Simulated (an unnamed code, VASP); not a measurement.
# Cross-check of Ti3Sn between VASP and the unnamed code, part 2 of 2

Aim: how closely do two programs agree when they are given the same cell, functional and k mesh? The cell is taken from a series of runs on this material, whose earlier steps may have relaxed, scaled, displaced or heated it; both programs get it as it stands.

VASP 6.6.1 and the unnamed code.

So far: The starting structure; the unnamed code: relaxation of cell and atoms, PBE; VASP: relaxation of cell and atoms, PBE.

## 3. VASP: relaxation of cell and atoms, PBE (continued)

Level of this step: PBE; plane waves and PAW (Ti_sv, Sn_d) (VASP).

Numbers of over 12 decimals in the logs are rounded to 6 here.

OUTCAR, selected parts (step 3):

```text
ion  position               nearest neighbor table
   1  0.164  0.329  0.750-   5 2.91   6 2.91   5 2.91   6 2.91   2 2.91   3 2.91   8 2.94   8 2.94
                             7 2.96   7 2.96
   2  0.671  0.836  0.750-   4 2.91   6 2.91   4 2.91   6 2.91   1 2.91   3 2.91   8 2.94   8 2.94
                             7 2.96   7 2.96
   3  0.164  0.836  0.750-   4 2.91   5 2.91   4 2.91   5 2.91   1 2.91   2 2.91   8 2.94   8 2.94
                             7 2.96   7 2.96
   4  0.836  0.671  0.250-   2 2.91   3 2.91   2 2.91   3 2.91   5 2.91   6 2.91   7 2.94   7 2.94
                             8 2.96   8 2.96
   5  0.329  0.164  0.250-   1 2.91   3 2.91   1 2.91   3 2.91   4 2.91   6 2.91   7 2.94   7 2.94
                             8 2.96   8 2.96
   6  0.836  0.164  0.250-   1 2.91   2 2.91   1 2.91   2 2.91   4 2.91   5 2.91   7 2.94   7 2.94
                             8 2.96   8 2.96
   7  0.667  0.333  0.750-   6 2.94   5 2.94   4 2.94   6 2.94   5 2.94   4 2.94   3 2.96   2 2.96
                             1 2.96   1 2.96   2 2.96   3 2.96
   8  0.333  0.667  0.250-   3 2.94   2 2.94   1 2.94   3 2.94   2 2.94   1 2.94   6 2.96   5 2.96
                             4 2.96   4 2.96   5 2.96   6 2.96

  LATTYP: Found a hexagonal cell.
 ALAT       =     5.9121820000
 C/A-ratio  =     0.8044782789

 Subroutine GETGRP returns: Found 24 space group operations
 (whereof 12 operations were pure point group operations)

The static configuration has the point symmetry D_3d.
 The point group associated with its full space group is D_6h.

 Found     28 irreducible k-points:

   k-points           NKPTS =     28   k-points in BZ     NKDIM =     28   number of bands    NBANDS=     62

   dimension x,y,z NGX =    48 NGY =   48 NGZ =   36
   dimension x,y,z NGXF=    96 NGYF=   96 NGZF=   72

   ENCUT  =  500.0 eV  36.75 Ry    6.06 a.u.  10.78 10.78  8.67*2*pi/ulx,y,z

   NELECT =     100.0000    total number of electrons

 k-points in reciprocal lattice and weights: Automatic mesh
   0.00000000  0.00000000  0.00000000       0.005
   0.16666667 -0.00000000  0.00000000       0.028
   0.33333333 -0.00000000  0.00000000       0.028
   0.50000000 -0.00000000  0.00000000       0.014
   0.16666667  0.16666667  0.00000000       0.028
   0.33333333  0.16666667  0.00000000       0.056
   0.33333333  0.33333333  0.00000000       0.009
   0.00000000  0.00000000  0.16666667       0.009
   0.16666667 -0.00000000  0.16666667       0.056
[...]
0.33333333  0.16666667  0.50000000       0.056
   0.33333333  0.33333333  0.50000000       0.009

 average (electrostatic) potential at core
       1 -71.4646       2 -71.4646       3 -71.4646       4 -71.4646       5 -71.4646
       6 -71.4646       7 -97.1974       8 -97.1974

 E-fermi :   9.3675

 k-point     1 :       0.0000    0.0000    0.0000
  band No.  band energies     occupation
    ...
     46       8.1711      2.00000
     47       8.4162      2.00000
     48       8.4182      2.00000
     49       8.4182      2.00000
     50       8.8470      2.00000
     51       9.7527      0.00000
     52       9.8028      0.00000
     53       9.8028      0.00000
     54       9.8459      0.00000
     55       9.8459      0.00000
    ...

 k-point     2 :       0.1667   -0.0000    0.0000
  band No.  band energies     occupation
    ...
     46       8.1498      2.00000
     47       8.3443      2.00000
     48       8.4579      2.00000
     49       8.8232      2.00000
     50       8.9213      2.00000
     51       9.7420      0.00000
     52       9.7960      0.00000
     53       9.8210      0.00000
     54       9.8806      0.00000
     55       9.9203      0.00000
    ...

 k-point     3 :       0.3333   -0.0000    0.0000
  band No.  band energies     occupation
    ...
     45       8.2097      2.00000
     46       8.4716      2.00000
     47       8.5446      2.00000
     48       8.5505      2.00000
     49       8.7733      2.00000
     50       9.4419      0.29259
     51       9.7132      0.00000
     52       9.7641      0.00000
     53       9.7645      0.00000
     54       9.9584      0.00000
    ...

  Total        0.0144696      0.0144696     -0.0111838      0.0000000      0.0000000      0.0000000
  in kB        0.1607842      0.1607842     -0.1242726      0.0000000      0.0000000      0.0000000
  external PRESSURE =       0.0657653 kB  Pullay stress =       0.0000000 kB

  energy-cutoff  :      500.00
  volume of cell :      144.19
      direct lattice vectors                 reciprocal lattice vectors
     5.913877915 -0.000000000  0.000000000     0.169093785  0.097626338 -0.000000000
    -2.956938957  5.121568705 -0.000000000     0.000000000  0.195252677 -0.000000000
    -0.000000000  0.000000000  4.760449720    -0.000000000 -0.000000000  0.210064187

 POSITION                                       TOTAL-FORCE (eV/Angst)
 -----------------------------------------------------------------------------------
     -0.00000      1.67763      3.57034         0.000000     -0.000069      0.000000
      1.50407      4.28275      3.57034         0.000060      0.000035     -0.000000
     -1.50407      4.28275      3.57034        -0.000060      0.000035      0.000000
      2.95694      3.44394      1.19011        -0.000000      0.000069     -0.000000
      1.45287      0.83882      1.19011        -0.000060     -0.000035      0.000000
      4.46101      0.83882      1.19011         0.000060     -0.000035     -0.000000
      2.95694      1.70719      3.57034         0.000000      0.000000      0.000000
     -0.00000      3.41438      1.19011        -0.000000     -0.000000      0.000000
 -----------------------------------------------------------------------------------
    total drift:                               -0.000001      0.000000      0.000000

  FREE ENERGIE OF THE ION-ELECTRON SYSTEM (eV)
  ---------------------------------------------------
  free  energy   TOTEN  =       -57.0902227411 eV

  energy  without entropy=      -57.0432926450  energy(sigma->0) =      -57.06675769

 reached required accuracy - stopping structural energy minimisation

 total charge
# of ion       s       p       d       tot
------------------------------------------
    1        2.209   6.110   1.923  10.241
    2        2.209   6.110   1.923  10.241
    3        2.209   6.110   1.923  10.241
    4        2.209   6.110   1.923  10.241
    5        2.209   6.110   1.923  10.241
    6        2.209   6.110   1.923  10.241
    7        1.096   1.423  10.014  12.533
    8        1.096   1.423  10.014  12.533
--------------------------------------------------
tot         15.447  39.503  31.565  86.514

[... 3 further parts left out ...]
```

The run keeps the 24 symmetry operations of its start, so it cannot find a distortion of lower symmetry.

## 4. Differences

Known differences besides the potentials themselves: the cutoff is 420 eV in the unnamed code and 500 eV in VASP; the unnamed code adds a Pulay correction to the stress that steers its cell, VASP none. Total energies have different zeros and are not compared.

Both answers:

```tsv
quantity	unnamed code	VASP	difference
volume (Å³)	144.33	144.19	+0.10 %
edge a after relaxation, in the typed setting (Å)	5.916	5.914	+0.04 %
edge c after relaxation, in the typed setting (Å)	4.762	4.760	+0.03 %
```

## 5. Outcome

```json
{
  "difference in volume (relaxation of cell and atoms, PBE)": "0.10 %"
}
```

The difference in volume is 0.10 % (relaxation of cell and atoms, PBE), within the 1.2 % picked in this series as the mark of a large difference, as far as the stopping tolerances let one tell. How closely two codes agree says nothing of how well the functional describes the real material.

Run times and hardware (cell relaxation, PBE, Ti3Sn, 8 atoms, k-mesh 6×6×6), on shared hosts:

| program | cutoff | hardware | wall time |
| --- | --- | --- | --- |
| VASP | 500 eV | 2 MPI ranks of AMD EPYC 9R45 (Zen 5) | not given |
| unnamed code | 420 eV | 4 threads of Intel Xeon 6975P-C (Granite Rapids) | 9.7 s |

[Lines on the potential files, build, host, timing and source positions are cut from VASP's logs without a mark.]

[Logs are printed without paths, hosts, clocks, repeated set-up lines and the standing remarks that a program may print on its own settings, such as how far it seeks lower states.]

[Hosts, paths, dates, database ids (printed as entryN), source tags and the programs' standing remarks are cut or masked in the printed files.]

[VASP runs that did not converge can be left out without a line of their own.]
